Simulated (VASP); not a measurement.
# LaC2 (I4/mmm) in VASP: notebook, part 2 of 2

VASP 6.6.1.

### Step 4. Single point, PBEsol (16.97 Å³/atom)

This run uses another cell than the first one, of 16.97 Å³/atom.

The input, INCAR:

```
PREC     = Accurate       # precision mode
ENCUT    = 600            # plane-wave cutoff, eV
EDIFF    = 1E-6           # SCF threshold, eV
ISMEAR   = 0              # smearing method
SIGMA    = 0.1            # smearing width, eV
LREAL    = F              # projectors in reciprocal space
LASPH    = T              # aspherical terms in the spheres
NELM     = 200            # most SCF steps
ALGO     = Normal         # electronic algorithm
ISIF     = 2              # what is computed and relaxed
LWAVE    = F              # write WAVECAR
LCHARG   = T              # write CHGCAR
GGA      = PS             # functional
LELF     = T              # ELF
LVHAR    = T            
NBANDS   = 16             # bands
GGA_COMPAT= F            
LMAXMIX  = 6              # l up to which the mixer works
```

The input, KPOINTS:

```
Automatic mesh
0
Gamma
  16 16 16
```

The input, POSCAR:

```
LaC2
1.0
   -1.9682203714      1.9682203714      3.2852883098
    1.9682203714     -1.9682203714      3.2852883098
    1.9682203714      1.9682203714     -3.2852883098
La C
1 2
Direct
    0.0000000000      0.0000000000      0.0000000000
    0.4014315575      0.4014315575      0.0000000000
    0.5985684425      0.5985684425      0.0000000000
```

Potentials or basis: VASP PAW PBE potentials, release 64 (La, C).

The run is started by

```bash
cat potpaw_PBE.64/La/POTCAR potpaw_PBE.64/C/POTCAR > POTCAR
mpirun -np 1 vasp_std > vasp.out
```

OUTCAR:

```text
PREC = Accurate
   ENCUT = 600
   EDIFF = 1E-6
   ISMEAR = 0
   LREAL = F
   LASPH = T
   NELM = 200
   ISIF = 2
   GGA = PS

 ion  position               nearest neighbor table
   1  0.000  0.000  0.000-   2 2.64   3 2.64   3 2.86   2 2.86   3 2.86   2 2.86   3 2.86   2 2.86
                             2 2.86   3 2.86
   2  0.401  0.401  0.000-   3 1.30   1 2.64   1 2.86   1 2.86   1 2.86   1 2.86
   3  0.599  0.599  0.000-   2 1.30   1 2.64   1 2.86   1 2.86   1 2.86   1 2.86

  LATTYP: Found a body centered tetragonal cell.
 ALAT       =     3.9364407428
 C/A-ratio  =     1.6691669071

  Lattice vectors:

 A1 = (  -1.9682203714,   1.9682203714,   3.2852883098)
 A2 = (   1.9682203714,  -1.9682203714,   3.2852883098)
 A3 = (   1.9682203714,   1.9682203714,  -3.2852883098)

Analysis of symmetry for initial positions (statically):
=====================================================================
 Subroutine PRICEL returns:
 Original cell was already a primitive cell.

 Routine SETGRP: Setting up the symmetry group for a
 body centered tetragonal supercell.

 Subroutine GETGRP returns: Found 16 space group operations
 (whereof 16 operations were pure point group operations)
 out of a pool of 16 trial point group operations.

The static configuration has the point symmetry D_4h.

Analysis of symmetry for dynamics (positions and initial velocities):
=====================================================================
 Subroutine PRICEL returns:
 Original cell was already a primitive cell.

 Routine SETGRP: Setting up the symmetry group for a
 body centered tetragonal supercell.

 Subroutine GETGRP returns: Found 16 space group operations
 (whereof 16 operations were pure point group operations)
 out of a pool of 16 trial point group operations.

[... 118 lines left out ...]
   EFERMI_NEDOS =   21; number of points for ismear=-14 and -15
   IALGO  =     38    algorithm
   IMIX   =      4    mixing-type and parameters
     AMIX     =   0.40;   BMIX     =  1.00
     AMIX_MAG =   1.60;   BMIX_MAG =  1.00
  volume/ion in A,a.u.               =      16.97       114.51
  Fermi-wavevector in a.u.,A,eV,Ry     =   1.178689  2.227398 18.902664  1.389307
  Thomas-Fermi vector in A             =   2.315013
   LORBIT       =      0    0 simple, 1 ext, 2 COOP (PROOUT), +10 PAW based schemes
   GGA     = PS    functional components
   LHFCALC =     F    Hartree Fock is set to
   AEXX    =    0.0000 exact exchange contribution
   IVDW    =     0    specifies the selected vdW correction
   LEPSILON=     F    determine dielectric tensor
   LRPA    =     F    only Hartree local field effects (RPA)
 non-spin polarized calculation
 Gauss-broadening in eV      SIGMA  =   0.10
  energy-cutoff  :      600.00
  volume of cell :       50.91
 maximum number of plane-waves:      1715
   NGX = 17   NGY = 17   NGZ = 17

 number of electron      19.0000000 magnetization

 Free energy of the ion-electron system (eV)
  ---------------------------------------------------
  ext. energy  EPLUGINS =         0.00000000
  ---------------------------------------------------
  free energy    TOTEN  =       -25.01712826 eV

  energy without entropy =      -25.01226436  energy(sigma->0) =      -25.01469631

 E-fermi :   7.1915     XC(G=0): -10.3972

 val. band max:        7.1896230804   @ k =  -0.1250   0.1875   0.1250
 cond. band min:       7.1936252212   @ k =  -0.2500   0.5000   0.0625
 fundamental gap:      0.0040021408
 Fermi energy:         7.1914597455

 k-point     1 :       0.0000    0.0000    0.0000
  band No.  band energies     occupation
      1     -25.2392      2.00000
      2      -8.7744      2.00000
      3      -8.7744      2.00000
      4      -8.6394      2.00000
      5      -7.5096      2.00000
      6       2.2995      2.00000
[... 433 lines left out ...]
      3      -8.7929      2.00000
      4      -8.6476      2.00000
      5      -7.3362      2.00000
      6       2.2640      2.00000
[... 8 lines left out ...]
     15       9.8495      0.00000
     16       9.9171      0.00000

 [... further k-points ...]

------------------------ aborting loop because EDIFF is reached ----------------------------------------

  FORCE on cell =-STRESS in cart. coord.  units (eV):
  Direction    XX          YY          ZZ          XY          YZ          ZX
  --------------------------------------------------------------------------------------
  -------------------------------------------------------------------------------------
  Total       -0.9023580     -0.9023580     -0.7708444      0.0000000      0.0000000      0.0000000
  in kB      -28.3993599    -28.3993599    -24.2603120      0.0000000      0.0000000      0.0000000
  external PRESSURE =     -27.0196772 kB  Pullay stress =       0.0000000 kB

 VOLUME and BASIS-vectors are now :
 -----------------------------------------------------------------------------
  energy-cutoff  :      600.00
  volume of cell :       50.91
      direct lattice vectors                 reciprocal lattice vectors
    -1.968220371  1.968220371  3.285288310     0.000000000  0.254036594  0.152193644
     1.968220371 -1.968220371  3.285288310     0.254036594  0.000000000  0.152193644
     1.968220371  1.968220371 -3.285288310     0.254036594  0.254036594  0.000000000

 POSITION                                       TOTAL-FORCE (eV/Angst)
 -----------------------------------------------------------------------------------
      0.00000      0.00000      0.00000        -0.000000     -0.000000      0.000000
      0.00000      0.00000      2.63764         0.000000      0.000000     -0.132003
      0.00000      0.00000      3.93294        -0.000000     -0.000000      0.132003
 -----------------------------------------------------------------------------------
    total drift:                                0.000000      0.000000     -0.000000

  FREE ENERGIE OF THE ION-ELECTRON SYSTEM (eV)
  ---------------------------------------------------
  free  energy   TOTEN  =       -25.0171282622 eV

  energy  without entropy=      -25.0122643581  energy(sigma->0) =      -25.01469631
```

OSZICAR:

```text
N       E                     dE             d eps       ncg     rms          rms(c)
DAV:   1     0.160582047659E+03    0.16058E+03   -0.77762E+03 11424   0.177E+03
DAV:   2    -0.411698614524E+01   -0.16470E+03   -0.15214E+03 15224   0.245E+02
DAV:   3    -0.264531466281E+02   -0.22336E+02   -0.21537E+02 17936   0.121E+02
DAV:   4    -0.274149603015E+02   -0.96181E+00   -0.95866E+00 17880   0.245E+01
DAV:   5    -0.274628332176E+02   -0.47873E-01   -0.47854E-01 16608   0.469E+00    0.799E+00
DAV:   6    -0.250974543964E+02    0.23654E+01   -0.92338E+00 17664   0.170E+01    0.370E+00
DAV:   7    -0.250325218559E+02    0.64933E-01   -0.97830E-01 17096   0.606E+00    0.200E+00
DAV:   8    -0.250200303642E+02    0.12491E-01   -0.19565E-01 19824   0.428E+00    0.436E-01
DAV:   9    -0.250164747791E+02    0.35556E-02   -0.27668E-02 19440   0.128E+00    0.166E-01
DAV:  10    -0.250168872189E+02   -0.41244E-03   -0.35111E-03 17504   0.574E-01    0.618E-02
DAV:  11    -0.250170592675E+02   -0.17205E-03   -0.52976E-04 17800   0.172E-01    0.379E-02
DAV:  12    -0.250171213369E+02   -0.62069E-04   -0.27059E-04 18376   0.114E-01    0.147E-02
DAV:  13    -0.250171275215E+02   -0.61846E-05   -0.34606E-05 19744   0.431E-02    0.751E-03
DAV:  14    -0.250171281851E+02   -0.66354E-06   -0.10712E-05 14688   0.231E-02    0.142E-03
DAV:  15    -0.250171282622E+02   -0.77143E-07   -0.80522E-07 10880   0.954E-03
   1 F= -.25017128E+02 E0= -.25014696E+02  d E =-.486390E-02
```

stdout:

```text
POSCAR found type information on POSCAR LaC
 POSCAR found :  2 types and       3 ions
 scaLAPACK will be used
 -----------------------------------------------------------------------------
|                                                                             |
|                                                                             |
|     You enforced a specific xc type in the INCAR file but a different       |
|     I HOPE YOU KNOW WHAT YOU ARE DOING!                                     |
|                                                                             |
 -----------------------------------------------------------------------------

 LDA part: xc-table for (Slater+PW92), standard interpolation
 POSCAR, INCAR and KPOINTS ok, starting setup
 FFT: planning ... GRIDC
 FFT: planning ... GRID_SOFT
 FFT: planning ... GRID
 WAVECAR not read
 entering main loop
```

Wall time 8.2 min (1 thread of Oxide Virtual Turin-like, shared host); peak memory 0.51 GiB.

Results:

```yaml
Free_energy: -25.0171 eV
Pressure: -2.7 GPa
Largest_force: 0.132 eV/Å
Band_gap_on_the_k_mesh: zero (an odd number of electrons rules out a gap without spin polarisation)
```

Forces in eV/Å, atoms in the order of the input:
```
La   0.000  0.000  0.000
C    0.000  0.000 -0.132
C    0.000  0.000  0.132
```

Levels at points of the mesh, in eV from the Fermi level:
```
           k point  band 8  band 9  band 10  band 11  band 12  band 13
(0.00, 0.00, 0.00)   -3.17   -3.17    -0.11    -0.11     0.53     2.00
(0.50, 0.00, 0.00)   -4.55   -2.22     1.10     1.58     2.15     2.57
(0.50, 0.50, 0.00)   -3.44   -3.06    -2.25     2.26     2.33     2.38
(0.50, 0.50, 0.50)   -3.36   -2.66    -0.73     2.42     2.45     2.48
```

Caveat: the PAW data sets were made with another functional, which shifts forces and pressure a little; spin-orbit coupling is left out, which moves the levels of the heavy elements; an odd number of electrons without spin polarisation forces a metal; a magnetic or distorted state may lie lower.

### Step 5. Summary

```csv
cell,gap on the mesh (eV),pressure (GPa),largest force (eV/Å)
"a = 4.194 Å, angles 126.2, 126.2, 79.6°, 3 atoms, atomic positions A",none,7.0,0.14
"a = 4.232 Å, angles 126.0, 126.0, 79.9°, 3 atoms, atomic positions B",none,3.2,0.14
"a = 4.306 Å, angles 125.6, 125.6, 80.5°, 3 atoms, atomic positions C",none,-2.7,0.13
```

Alike in all rows: task single point; level PBEsol; potentials or basis VASP PAW PBE potentials, release 64 (La, C); no spin polarisation; k mesh 16 × 16 × 16; cutoff (eV) 600; smearing gaussian 0.1 eV.

Caveats: the PAW data sets were made with another functional, which shifts forces and pressure a little; spin-orbit coupling is left out, which moves the levels of the heavy elements; an odd number of electrons without spin polarisation forces a metal; a magnetic or distorted state may lie lower; the cell stands under pressure (at least some runs).

Absolute energies hang on the potentials; compare differences alone.
